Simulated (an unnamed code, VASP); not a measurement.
# SrFe2As2: VASP beside the unnamed code, part 2 of 2

Aim: how closely do two programs agree when they are given the same cell, functional and k mesh?  The cell is taken from a series of runs on this material, whose earlier steps may have relaxed or scaled it; both programs get it as it stands.

VASP 6.6.1 and the unnamed code.

So far. Step 2 (unnamed code: single point, PBEsol): The run ends at a pressure of -5.69 GPa, with forces up to 1.1 eV/Å.

## 3. VASP: single point, PBEsol

Level of this step: PBEsol, spin-polarised from an antiferromagnetic start; plane waves and PAW (Sr_sv, As, Fe) (VASP).

The same cell, functional, mesh and smearing now go to VASP, with its own data sets and cutoff.

Lines of VASP's logs that name or quote its potential files are left out.

INCAR

```
SYSTEM = SrFe2As2
PREC = Accurate
ENCUT = 400
EDIFF = 1E-06
NELM = 100
ISMEAR = 1
SIGMA = 0.1
LREAL = .FALSE.
ALGO = Normal
GGA = PS
NBANDS = 26
ISPIN = 2
MAGMOM = -0 -0 -0 1.69 -1.69
LASPH = .TRUE.
LMAXMIX = 4
LORBIT = 11
LWAVE = .FALSE.
LCHARG = .FALSE.
KPAR = 2
ISIF = 2
```

POSCAR

```
SrFe2As2
1.0
    0.0000000000      2.7891500000      6.1482500000
    2.7587500000      0.0000000000      6.1482500000
    2.7587500000      2.7891500000      0.0000000000
Sr As Fe
1 2 2
Direct
    0.0000000000      0.0000000000      0.0000000000
    0.6388000000      0.6388000000      0.3612000000
    0.3612000000      0.3612000000      0.6388000000
    0.2500000000      0.2500000000      0.2500000000
    0.7500000000      0.7500000000      0.7500000000
```

KPOINTS

```
Automatic mesh
0
Gamma
8 8 8
0 0 0
```

PAW data sets: Sr_sv, As and Fe (PBE family, release 64).

The run is started by

```bash
mpirun -np 2 vasp_std
```

Numbers of over 12 decimals in the logs are rounded to 6 here.

Log:

```text
[banner, memory and clock lines left out]
running    2 mpi-ranks, on    1 nodes
 distrk:  each k-point on    1 cores,    2 groups
 distr:  one band on    1 cores,    1 groups

 POSCAR found type information on POSCAR SrAsFe
 POSCAR found :  3 types and       5 ions
|                                                                             |
|               ----> ADVICE to this user running VASP <----                  |
|                                                                             |
|     You enforced a specific xc type in the INCAR file but a different       |
|     [... a line on the potential file left out ...]
|     I HOPE YOU KNOW WHAT YOU ARE DOING!                                     |
|                                                                             |

 LDA part: xc-table for (Slater+PW92), standard interpolation
 POSCAR, INCAR and KPOINTS ok, starting setup
 FFT: planning ... GRIDC
 FFT: planning ... GRID_SOFT
 FFT: planning ... GRID
 WAVECAR not read
 entering main loop
       N       E                     dE             d eps       ncg     rms          rms(c)
DAV:   1     0.240479153958E+03    0.24048E+03   -0.13118E+04  9880   0.113E+03
DAV:   2    -0.151692666592E+02   -0.25565E+03   -0.24486E+03  9894   0.301E+02
DAV:   3    -0.350945804305E+02   -0.19925E+02   -0.19238E+02 12994   0.911E+01
DAV:   4    -0.361193048916E+02   -0.10247E+01   -0.10154E+01 16530   0.198E+01
DAV:   5    -0.361555141006E+02   -0.36209E-01   -0.36163E-01 14500   0.287E+00    0.275E+01
DAV:   6    -0.484316587560E+02   -0.12276E+02   -0.92507E+01 14358   0.117E+02    0.421E+01
DAV:   7    -0.322999566525E+02    0.16132E+02   -0.54385E+01 12884   0.100E+02    0.779E+00
DAV:   8    -0.327642513930E+02   -0.46429E+00   -0.56327E+00 12288   0.111E+01    0.741E+00
DAV:   9    -0.325712830239E+02    0.19297E+00   -0.65963E-01 17090   0.866E+00    0.327E+00
DAV:  10    -0.325739515317E+02   -0.26685E-02   -0.80154E-02 15462   0.269E+00    0.168E+00
DAV:  11    -0.325843662499E+02   -0.10415E-01   -0.51234E-02 15628   0.275E+00    0.972E-01
DAV:  12    -0.325855256655E+02   -0.11594E-02   -0.13182E-02 15606   0.132E+00    0.449E-01
DAV:  13    -0.325868624939E+02   -0.13368E-02   -0.29283E-03 16862   0.660E-01    0.450E-01
DAV:  14    -0.325872939059E+02   -0.43141E-03   -0.14825E-03 15406   0.514E-01    0.301E-01
DAV:  15    -0.325874351805E+02   -0.14127E-03   -0.41147E-03 14846   0.885E-01    0.693E-02
DAV:  16    -0.325874711489E+02   -0.35968E-04   -0.62290E-04 15712   0.240E-01    0.170E-02
DAV:  17    -0.325874734845E+02   -0.23356E-05   -0.20589E-05 15282   0.483E-02    0.906E-03
DAV:  18    -0.325874734506E+02    0.33902E-07   -0.25689E-06  6334   0.198E-02
   1 F= -.32587473E+02 E0= -.32588844E+02  d E =0.411186E-02  mag=    -0.0000
```

OUTCAR, selected parts (step 3):

```text
ion  position               nearest neighbor table
   1  0.000  0.000  0.000-   2 3.24   2 3.24   3 3.24   3 3.24   3 3.27   2 3.27   2 3.27   3 3.27
                             4 3.65   5 3.65   5 3.65   4 3.65   5 3.65   4 3.65   5 3.65   4 3.65
   2  0.639  0.639  0.361-   4 2.39   4 2.39   5 2.39   5 2.39   1 3.24   1 3.24   1 3.27   1 3.27

  LATTYP: Found a face centered orthorhombic cell.
 ALAT       =     5.5175000000
 B/A-ratio  =     1.0110194835
 C/A-ratio  =     2.2286361577

 Subroutine GETGRP returns: Found  8 space group operations
 (whereof  8 operations were pure point group operations)

The static configuration has the point symmetry D_2h.

 Found     95 irreducible k-points:

   k-points           NKPTS =     95   k-points in BZ     NKDIM =     95   number of bands    NBANDS=     26

   dimension x,y,z NGX =    48 NGY =   48 NGZ =   28
   dimension x,y,z NGXF=    96 NGYF=   96 NGZF=   56

   ENCUT  =  400.0 eV  29.40 Ry    5.42 a.u.  11.01 10.99  6.40*2*pi/ulx,y,z

   NELECT =      36.0000    total number of electrons

 k-points in reciprocal lattice and weights: Automatic mesh
   0.00000000  0.00000000  0.00000000       0.002
   0.12500000  0.00000000  0.00000000       0.016
   0.25000000  0.00000000  0.00000000       0.016
   0.37500000 -0.00000000  0.00000000       0.016
   0.50000000  0.00000000  0.00000000       0.008
   0.12500000  0.12500000  0.00000000       0.004
   0.25000000  0.12500000  0.00000000       0.016
   0.37500000  0.12500000  0.00000000       0.016
   0.50000000  0.12500000  0.00000000       0.016
[...]
-0.12500000  0.37500000  0.50000000       0.004
   0.00000000  0.50000000  0.50000000       0.002

 average (electrostatic) potential at core
       1 -36.3455       2 -49.2803       3 -49.2803       4 -43.9434       5 -43.9434

 E-fermi :   4.9568

 spin component 1
 k-point     1 :       0.0000    0.0000    0.0000
  band No.  band energies     occupation
    ...
     14       3.3403      1.00000
     15       4.6088      1.00000
     16       4.7901      1.02002
     17       4.7937      1.02163
     18       4.8118      1.02979
     19       5.6343     -0.00000
     20       5.6489     -0.00000
     21       7.2171      0.00000
     22       7.2398      0.00000
     23       7.3211      0.00000
    ...

 k-point     2 :       0.1250    0.0000    0.0000
  band No.  band energies     occupation
    ...
     14       3.3729      1.00000
     15       4.3938      1.00000
     16       4.6344      1.00003
     17       4.6983      1.00078
     18       4.8458      1.03311
     19       5.5680     -0.00000
     20       5.7034     -0.00000
     21       6.8811     -0.00000
     22       7.0030      0.00000
     23       7.5154      0.00000
    ...

 k-point     3 :       0.2500    0.0000    0.0000
  band No.  band energies     occupation
    ...
     14       3.3706      1.00000
     15       3.9854      1.00000
     16       4.4372      1.00000
     17       4.4560      1.00000
     18       4.8461      1.03296
     19       5.3255     -0.00000
     20       5.9020     -0.00000
     21       6.6448     -0.00000
     22       7.0208      0.00000
     23       7.5321      0.00000
    ...

 k-point     4 :       0.3750   -0.0000    0.0000
  band No.  band energies     occupation
    ...
     14       3.2911      1.00000
     15       3.6768      1.00000
     16       4.0950      1.00000
     17       4.2744      1.00000
     18       4.7632      1.00977
     19       5.3195     -0.00000
     20       5.9602     -0.00000
     21       6.5168     -0.00000
     22       6.7153     -0.00000
     23       7.9141      0.00000
    ...

 k-point     5 :       0.5000    0.0000    0.0000
  band No.  band energies     occupation
    ...
     14       3.4720      1.00000
     15       3.4824      1.00000
     16       3.8290      1.00000
     17       4.2285      1.00000
     18       4.7007      1.00088
     19       5.4936     -0.00000
     20       5.8968     -0.00000
     21       6.1040     -0.00000
     22       6.9784      0.00000
     23       7.7793      0.00000
    ...

 k-point     6 :       0.1250    0.1250    0.0000
  band No.  band energies     occupation
    ...
     14       3.3480      1.00000
     15       4.5248      1.00000
     16       4.8063      1.02744
     17       4.8096      1.02888
     18       4.8112      1.02954
     19       5.6344     -0.00000
     20       5.7738     -0.00000
     21       6.9484     -0.00000
     22       7.2317      0.00000
     23       7.2439      0.00000
    ...

  Total       -2.5877434     -3.2529491     -3.9524978     -0.0000000      0.0000000      0.0000000
  in kB      -43.8193629    -55.0835755    -66.9293320     -0.0000000      0.0000000      0.0000000
  external PRESSURE =     -55.2774235 kB  Pullay stress =       0.0000000 kB

  energy-cutoff  :      400.00
  volume of cell :       94.62
      direct lattice vectors                 reciprocal lattice vectors
     0.000000000  2.789150000  6.148250000    -0.181241504  0.179266085  0.081323954
     2.758750000  0.000000000  6.148250000     0.181241504 -0.179266085  0.081323954
     2.758750000  2.789150000  0.000000000     0.181241504  0.179266085 -0.081323954

 POSITION                                       TOTAL-FORCE (eV/Angst)
 -----------------------------------------------------------------------------------
      0.00000      0.00000      0.00000        -0.000000     -0.000000      0.000000
      2.75875      2.78915      7.85500        -0.000000     -0.000000      1.062046
      2.75875      2.78915      4.44150        -0.000000     -0.000000     -1.062046
      1.37938      1.39457      3.07412         0.000000     -0.000000      0.000000
      4.13813      4.18372      9.22237        -0.000000      0.000000      0.000000
 -----------------------------------------------------------------------------------
    total drift:                                0.000000     -0.000000      0.000000

  FREE ENERGIE OF THE ION-ELECTRON SYSTEM (eV)
  ---------------------------------------------------
  free  energy   TOTEN  =       -32.5874734506 eV

  energy  without entropy=      -32.5915853133  energy(sigma->0) =      -32.58884407

 total charge
# of ion       s       p       d       tot
------------------------------------------
    1        2.007   5.734   0.233   7.974
    2        1.210   1.581   0.063   2.854
    3        1.210   1.581   0.063   2.854
    4        0.389   0.460   6.365   7.215
    5        0.389   0.460   6.365   7.215
--------------------------------------------------
tot          5.205   9.815  13.090  28.110

 magnetization (x)
# of ion       s       p       d       tot
------------------------------------------
    1        0.000   0.000   0.000   0.000
    2        0.000   0.000   0.000   0.000
    3        0.000   0.000   0.000   0.000
    4        0.021   0.035   1.672   1.728
    5       -0.021  -0.035  -1.672  -1.728
--------------------------------------------------
tot          0.000   0.000  -0.000  -0.000

[... 1 further part left out ...]
```

The run ends at a pressure of -5.53 GPa, with forces up to 1.1 eV/Å.

## 4. Side by side

Known differences besides the PAW data sets themselves: VASP starts from the moments at which the unnamed code ended; the data sets hold 72 valence electrons in the unnamed code (default PAW (the set named soft_2) files) and 36 in VASP; the cutoff is 420 eV in the unnamed code and 400 eV in VASP; the unnamed code makes its cores anew for this functional, VASP keeps those of its PBE data sets; site moments are counted in spheres of each program's own size. Total energies have different zeros and are not compared.

The two programs side by side:

```tsv
quantity	unnamed code	VASP	difference
pressure (GPa)	-5.69	-5.53	-0.16
moment on Fe4 (μB)	1.69	1.73	-0.03
moment on Fe5 (μB)	-1.69	-1.73	+0.03
```

Forces (eV/Å; atoms numbered as in POSCAR):

```tsv
atom	unnamed code x, y, z	VASP x, y, z
Sr1	0.000, 0.000, 0.000	0.000, 0.000, 0.000
As2	0.000, 0.000, 1.071	0.000, 0.000, 1.062
As3	0.000, 0.000, -1.071	0.000, 0.000, -1.062
Fe4	0.000, 0.000, 0.000	0.000, 0.000, 0.000
Fe5	0.000, 0.000, 0.000	0.000, 0.000, 0.000
```

The forces differ by 3.3 meV/Å r.m.s., which is 0.8 % of the r.m.s. force of 0.39 eV/Å (both taken over all components).

## 5. Further runs

How far does this hang on the set-up? Further runs change one program's set-up at a time, as the table lists.

```tsv
run	r.m.s. force difference (% of the r.m.s. force)
as above	0.85
VASP with the data sets Sr_sv_GW, As_GW and Fe_sv_GW and a cutoff of 630 eV	1.3
```

## 6. Summary of results

```json
{"r.m.s. force difference (single point, PBEsol)": "0.85 % of the r.m.s. force"}
```

**Reading.** The r.m.s. force difference is 0.85 % of the r.m.s. force (single point, PBEsol), within the 3 % picked in this series as the mark of a large difference. For single point, PBEsol: no further run halves the r.m.s. force difference. How closely two codes agree says nothing of how well the functional describes the real material.

[Lines on the potential files, build, host, timing and source positions are cut from VASP's logs without a mark.]

[Logs are printed without paths, hosts, clocks, repeated set-up lines and the standing remarks that a program may print on its own settings, such as how far it seeks lower states.]

[Hosts, paths, dates, database ids (printed as entryN), source tags and the programs' standing remarks are cut or masked in the printed files.]
